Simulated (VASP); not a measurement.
# MnCl2 (R-3m) in VASP: a series of runs, part 2 of 2

VASP 6.6.1. The steps go on from the part before.

## Step 4: Single point, r2SCAN+U, collinear spin, ferromagnetic start

Input file POSCAR:

```
MnCl2
1.0
    1.8430003400      1.0640567400      5.8233308300
   -1.8430003400      1.0640567400      5.8233308300
    0.0000000000     -2.1281134900      5.8233308300
Mn Cl
1 2
Direct
    0.0000000000      0.0000000000      0.0000000000
    0.2500000000      0.2500000000      0.2500000000
    0.7500000000      0.7500000000      0.7500000000
```

Input file INCAR.step1:

```
PREC     = Accurate       # precision mode
ENCUT    = 550            # plane-wave cutoff, eV
ISMEAR   = 0              # smearing method
SIGMA    = 0.05           # smearing width, eV
LREAL    = F              # projectors in reciprocal space
LASPH    = T              # aspherical terms in the spheres
NELM     = 200            # most SCF steps
ISPIN    = 2              # spin polarisation
MAGMOM   = 5 0.07 0.07    # initial moments
NUPDOWN  = 5.0            # fixed moment
LMAXMIX  = 4              # l up to which the mixer works
LDAU     = T              # DFT+U
LDAUTYPE = 2            
LDAUL    = 2 -1           # shell
LDAUU    = 2.5 0          # U, eV
LDAUJ    = 0 0          
NBANDS   = 24             # bands
GGA      = PE             # functional
ALGO     = Normal         # electronic algorithm
EDIFF    = 1E-5           # SCF threshold, eV
LWAVE    = T              # write WAVECAR
LCHARG   = F              # write CHGCAR
GGA_COMPAT= F
```

Input file INCAR.step2:

```
PREC     = Accurate       # precision mode
ENCUT    = 550            # plane-wave cutoff, eV
EDIFF    = 1E-6           # SCF threshold, eV
ISMEAR   = 0              # smearing method
SIGMA    = 0.05           # smearing width, eV
LREAL    = F              # projectors in reciprocal space
LASPH    = T              # aspherical terms in the spheres
NELM     = 200            # most SCF steps
ALGO     = Normal         # electronic algorithm
ISIF     = 2              # what is computed and relaxed
LWAVE    = F              # write WAVECAR
LCHARG   = F              # write CHGCAR
ISPIN    = 2              # spin polarisation
MAGMOM   = 5 0.07 0.07    # initial moments
LORBIT   = 11             # projections on sites
NUPDOWN  = 5.0            # fixed moment
LMAXMIX  = 4              # l up to which the mixer works
LDAU     = T              # DFT+U
LDAUTYPE = 2            
LDAUL    = 2 -1           # shell
LDAUU    = 2.5 0          # U, eV
LDAUJ    = 0 0          
LDAUPRINT= 1            
METAGGA  = R2SCAN         # meta-GGA
LMIXTAU  = T            
NBANDS   = 24             # bands
ISTART   = 1            
GGA_COMPAT= F
```

Input file KPOINTS:

```
regular mesh
0
Gamma
  6 6 6
```

Potentials or basis: VASP PAW PBE potentials, release 64 (Mn_pv, Cl).

The run is started by

```sh
$ cat potpaw_PBE.64/Mn_pv/POTCAR potpaw_PBE.64/Cl/POTCAR > POTCAR
$ cp INCAR.step1 INCAR
$ mpirun -np 1 vasp_std > vasp.out
$ cp INCAR.step2 INCAR
$ mpirun -np 1 vasp_std > vasp.out
```

OUTCAR:

```text
PREC = Accurate
   ENCUT = 550
   EDIFF = 1E-6
   ISMEAR = 0
   LREAL = F
   LASPH = T
   NELM = 200
   ISIF = 2
   ISPIN = 2
   LORBIT = 11
   NUPDOWN = 5.0
   METAGGA = R2SCAN
   ISTART = 1

 ion  position               nearest neighbor table
   1  0.000  0.000  0.000-   3 2.58   3 2.58   2 2.58   2 2.58   3 2.58   2 2.58
   2  0.250  0.250  0.250-   1 2.58   1 2.58   1 2.58
   3  0.750  0.750  0.750-   1 2.58   1 2.58   1 2.58

  LATTYP: Found a trigonal (rhomboedric) cell.
 ALAT       =     6.2000039480
 COS(alpha) =     0.8232754459

  Lattice vectors:

 A1 = (   1.8430003400,   1.0640567400,   5.8233308300)
 A2 = (  -1.8430003400,   1.0640567400,   5.8233308300)
 A3 = (   0.0000000000,  -2.1281134900,   5.8233308300)

Analysis of symmetry for initial positions (statically):
=====================================================================
 Subroutine PRICEL returns:
 Original cell was already a primitive cell.

 Routine SETGRP: Setting up the symmetry group for a
 trigonal (rhombohedral) supercell.

 Subroutine GETGRP returns: Found 12 space group operations
[... 231 lines left out ...]
      3     -49.9859      1.00000
      4     -13.8535      1.00000
      5     -13.0771      1.00000
      6      -3.3567      1.00000
[... 1289 lines left out ...]
     23      14.5877      0.00000
     24      16.3641      0.00000

 [... further k-points ...]
[... 5 lines left out ...]
  --------------------------------------------------------------------------------------
  -------------------------------------------------------------------------------------
  Total       -0.1308167     -0.1308167     -0.6261489      0.0000000      0.0000000      0.0000000
  in kB       -3.0588699     -3.0588699    -14.6411531      0.0000000      0.0000000      0.0000000
  external PRESSURE =      -6.9196310 kB  Pullay stress =       0.0000000 kB

 VOLUME and BASIS-vectors are now :
 -----------------------------------------------------------------------------
  energy-cutoff  :      550.00
  volume of cell :       68.52
      direct lattice vectors                 reciprocal lattice vectors
     1.843000340  1.064056740  5.823330830     0.271296749  0.156633251  0.057241009
    -1.843000340  1.064056740  5.823330830    -0.271296749  0.156633251  0.057241009
     0.000000000 -2.128113490  5.823330830     0.000000000 -0.313266501  0.057241009

 POSITION                                       TOTAL-FORCE (eV/Angst)
 -----------------------------------------------------------------------------------
      0.00000      0.00000      0.00000         0.000000      0.000000     -0.000000
      0.00000     -0.00000      4.36750         0.000000     -0.000000      0.451432
      0.00000     -0.00000     13.10249         0.000000      0.000000     -0.451432
 -----------------------------------------------------------------------------------
    total drift:                               -0.000000      0.000000      0.000000

  FREE ENERGIE OF THE ION-ELECTRON SYSTEM (eV)
  ---------------------------------------------------
  free  energy   TOTEN  =       -31.1517303669 eV

  energy  without entropy=      -31.1517303669  energy(sigma->0) =      -31.15173037

 total charge

# of ion       s       p       d       tot
------------------------------------------
    1        0.187   6.134   4.886  11.208
    2        1.606   3.572   0.000   5.179
    3        1.606   3.572   0.000   5.179
--------------------------------------------------
tot          3.400  13.279   4.886  21.565

 magnetization (x)

# of ion       s       p       d       tot
------------------------------------------
    1        0.030   0.022   4.580   4.632
    2        0.008   0.049   0.000   0.057
    3        0.008   0.049   0.000   0.057
--------------------------------------------------
tot          0.045   0.121   4.580   4.746
```

OSZICAR.step1:

```text
N       E                     dE             d eps       ncg     rms          rms(c)
DAV:   1     0.241069203829E+03    0.24107E+03   -0.14217E+04  3216   0.112E+03
DAV:   2     0.205499492727E+01   -0.23901E+03   -0.22419E+03  3512   0.305E+02
DAV:   3    -0.151802107800E+02   -0.17235E+02   -0.17109E+02  3856   0.871E+01
DAV:   4    -0.154342741027E+02   -0.25406E+00   -0.25398E+00  3512   0.114E+01
DAV:   5    -0.154392792670E+02   -0.50052E-02   -0.50050E-02  3960   0.170E+00    0.106E+01
DAV:   6    -0.149280208312E+02    0.51126E+00   -0.32411E+00  3680   0.203E+01    0.958E+00
DAV:   7    -0.151881362383E+02   -0.26012E+00   -0.66869E-01  3424   0.502E+00    0.612E+00
DAV:   8    -0.152093695712E+02   -0.21233E-01   -0.97527E-02  3512   0.253E+00    0.304E+00
DAV:   9    -0.152441619906E+02   -0.34792E-01   -0.25201E-02  3624   0.118E+00    0.631E-01
DAV:  10    -0.152483703582E+02   -0.42084E-02   -0.22233E-03  3736   0.623E-01    0.188E-01
DAV:  11    -0.152484927965E+02   -0.12244E-03   -0.34866E-04  3616   0.133E-01    0.124E-01
DAV:  12    -0.152484723231E+02    0.20473E-04   -0.11728E-04  3632   0.948E-02    0.467E-02
DAV:  13    -0.152485668195E+02   -0.94496E-04   -0.20150E-05  3032   0.566E-02    0.169E-02
DAV:  14    -0.152485672369E+02   -0.41739E-06   -0.45971E-06  1824   0.144E-02
   1 F= -.15248567E+02 E0= -.15248567E+02  d E =-.393344E-11  mag=     5.0000
```

Wall time 18 min (1 thread of Intel Xeon 8259CL, shared host); peak memory 0.49 GiB.

Results:

```yaml
Free_energy: -31.1517 eV
Pressure: -0.7 GPa
Largest_force: 0.451 eV/Å
Net_moment: 5.00 μB per cell
Site_moments: Mn +4.63; Cl +0.06 μB
Valence_electrons_inside_the_program's_atomic_spheres: Mn 11.21; Cl 5.18
```

Forces in eV/Å, atoms in the order of the input:
```
Mn   0.000  0.000  0.000
Cl   0.000  0.000  0.451
Cl   0.000  0.000 -0.451
```

Stress tensor (GPa, compression positive):
```
-0.31  0.00  0.00
 0.00 -0.31  0.00
 0.00  0.00 -1.46
```

Eigenvalues of the final occupation matrices:
| site | spin | trace | eigenvalues |
| --- | --- | --- | --- |
| site 1 d | 1 | 4.75 | 0.94 0.94 0.94 0.96 0.96 |
| site 1 d | 2 | 0.16 | 0.01 0.01 0.01 0.06 0.06 |

Caveat: the PAW data sets were made with another functional, which shifts forces and pressure a little; the total moment is fixed, so each spin has its own Fermi level; a cell with one magnetic atom can't hold antiferromagnetic order, which such compounds often take.

## Step 5: Single point, r2SCAN+U, collinear spin, ferromagnetic start

POSCAR is that of step 4.

Changes to INCAR.step1 since step 4:

```diff
@@ -8,4 +8,3 @@
 ISPIN    = 2              # spin polarisation
-MAGMOM   = 5 0.07 0.07    # initial moments
-NUPDOWN  = 5.0            # fixed moment
+MAGMOM   = 5 0 0          # initial moments
 LMAXMIX  = 4              # l up to which the mixer works
```

Changes to INCAR.step2 since step 4:

```diff
@@ -13,5 +13,4 @@
 ISPIN    = 2              # spin polarisation
-MAGMOM   = 5 0.07 0.07    # initial moments
+MAGMOM   = 5 0 0          # initial moments
 LORBIT   = 11             # projections on sites
-NUPDOWN  = 5.0            # fixed moment
 LMAXMIX  = 4              # l up to which the mixer works
```

Input file KPOINTS:

```
Automatic mesh
0
Gamma
  6 6 6
```

The run is started by

```sh
$ cat potpaw_PBE.64/Mn_pv/POTCAR potpaw_PBE.64/Cl/POTCAR > POTCAR
$ cp INCAR.step1 INCAR
$ mpirun -np 1 vasp_std > vasp.out
$ cp INCAR.step2 INCAR
$ mpirun -np 1 vasp_std > vasp.out
```

It took 17 min on 1 thread of Intel Xeon 8259CL, shared host; peak memory 0.49 GiB.

It converged, with:

```yaml
Free_energy: -31.1517 eV
Pressure: -0.7 GPa
Largest_force: 0.451 eV/Å
Band_gap_on_the_k_mesh: 4.13 eV (least direct gap 4.17 eV)
Net_moment: 5.00 μB per cell
Site_moments: Mn +4.63; Cl +0.06 μB
Valence_electrons_inside_the_program's_atomic_spheres: Mn 11.21; Cl 5.18
```

Forces on the atoms (eV/Å):
```
Mn   0.000  0.000  0.000
Cl   0.000  0.000  0.451
Cl   0.000  0.000 -0.451
```

Stress tensor (GPa, compression positive):
```
-0.31  0.00  0.00
 0.00 -0.31  0.00
 0.00  0.00 -1.46
```

Levels at points of the mesh, in eV from the valence-band top:
Spin up:
| k point | band 14 | band 15 | band 16 | band 17 | band 18 | band 19 |
| --- | --- | --- | --- | --- | --- | --- |
| (0.00, 0.00, 0.00) | -0.94 | -0.11 | -0.11 | 4.54 | 6.56 | 9.85 |
| (0.50, 0.00, 0.00) | -2.04 | -0.57 | -0.29 | 6.32 | 7.67 | 9.36 |
| (0.50, 0.50, 0.00) | -2.00 | -0.06 | -0.04 | 5.51 | 6.81 | 8.77 |
| (0.50, 0.50, 0.50) | -1.32 | 0.00 | 0.00 | 5.77 | 6.71 | 10.22 |
Spin down:
```tsv
k point	band 7	band 8	band 9	band 10	band 11	band 12	band 13	band 14	band 15	band 16
(0.00, 0.00, 0.00)	-1.87	-1.87	-1.07	-1.07	-0.82	4.88	4.88	5.07	5.65	5.66
(0.50, 0.00, 0.00)	-3.34	-2.26	-2.21	-1.96	-1.89	4.37	5.55	5.61	5.88	6.09
(0.50, 0.50, 0.00)	-3.66	-2.11	-1.85	-1.73	-1.52	4.13	5.58	5.61	5.97	6.20
(0.50, 0.50, 0.50)	-2.16	-1.76	-1.76	-1.21	-1.21	4.89	4.89	4.89	5.69	5.69
```

Eigenvalues of the final occupation matrices:
```csv
site,spin,trace,eigenvalues
site 1 d,1,4.75,0.94 0.94 0.94 0.96 0.96
site 1 d,2,0.16,0.01 0.01 0.01 0.06 0.06
```

Caveat: the PAW data sets were made with another functional, which shifts forces and pressure a little; a cell with one magnetic atom can't hold antiferromagnetic order, which such compounds often take. The state reached can hang on the start; a lower one may exist.

## Step 6: Overview

| fixed moment (μB) | pressure (GPa) | moment (μB) | largest force (eV/Å) |
| --- | --- | --- | --- |
| 2.5 | -7.0 | 2.50 | 1.17 |
| - | -0.7 | 5.00 | 0.45 |
| 5.0 | -0.7 | 5.00 | 0.45 |

Alike in all rows: task single point; level r2SCAN+U; potentials or basis VASP PAW PBE potentials, release 64 (Mn_pv, Cl); spin collinear, ferromagnetic start; Mn d U = 2.5 eV; cell as given; k mesh 6 × 6 × 6; cutoff (eV) 550; smearing gaussian 0.05 eV.

Caveats: the PAW data sets were made with another functional, which shifts forces and pressure a little; a cell with one magnetic atom can't hold antiferromagnetic order, which such compounds often take; the total moment is fixed, so each spin has its own Fermi level (at least some runs); the cell stands under tension (at least some runs).

Total energies depend on the potentials used, so only differences within one code and one set of settings carry meaning.
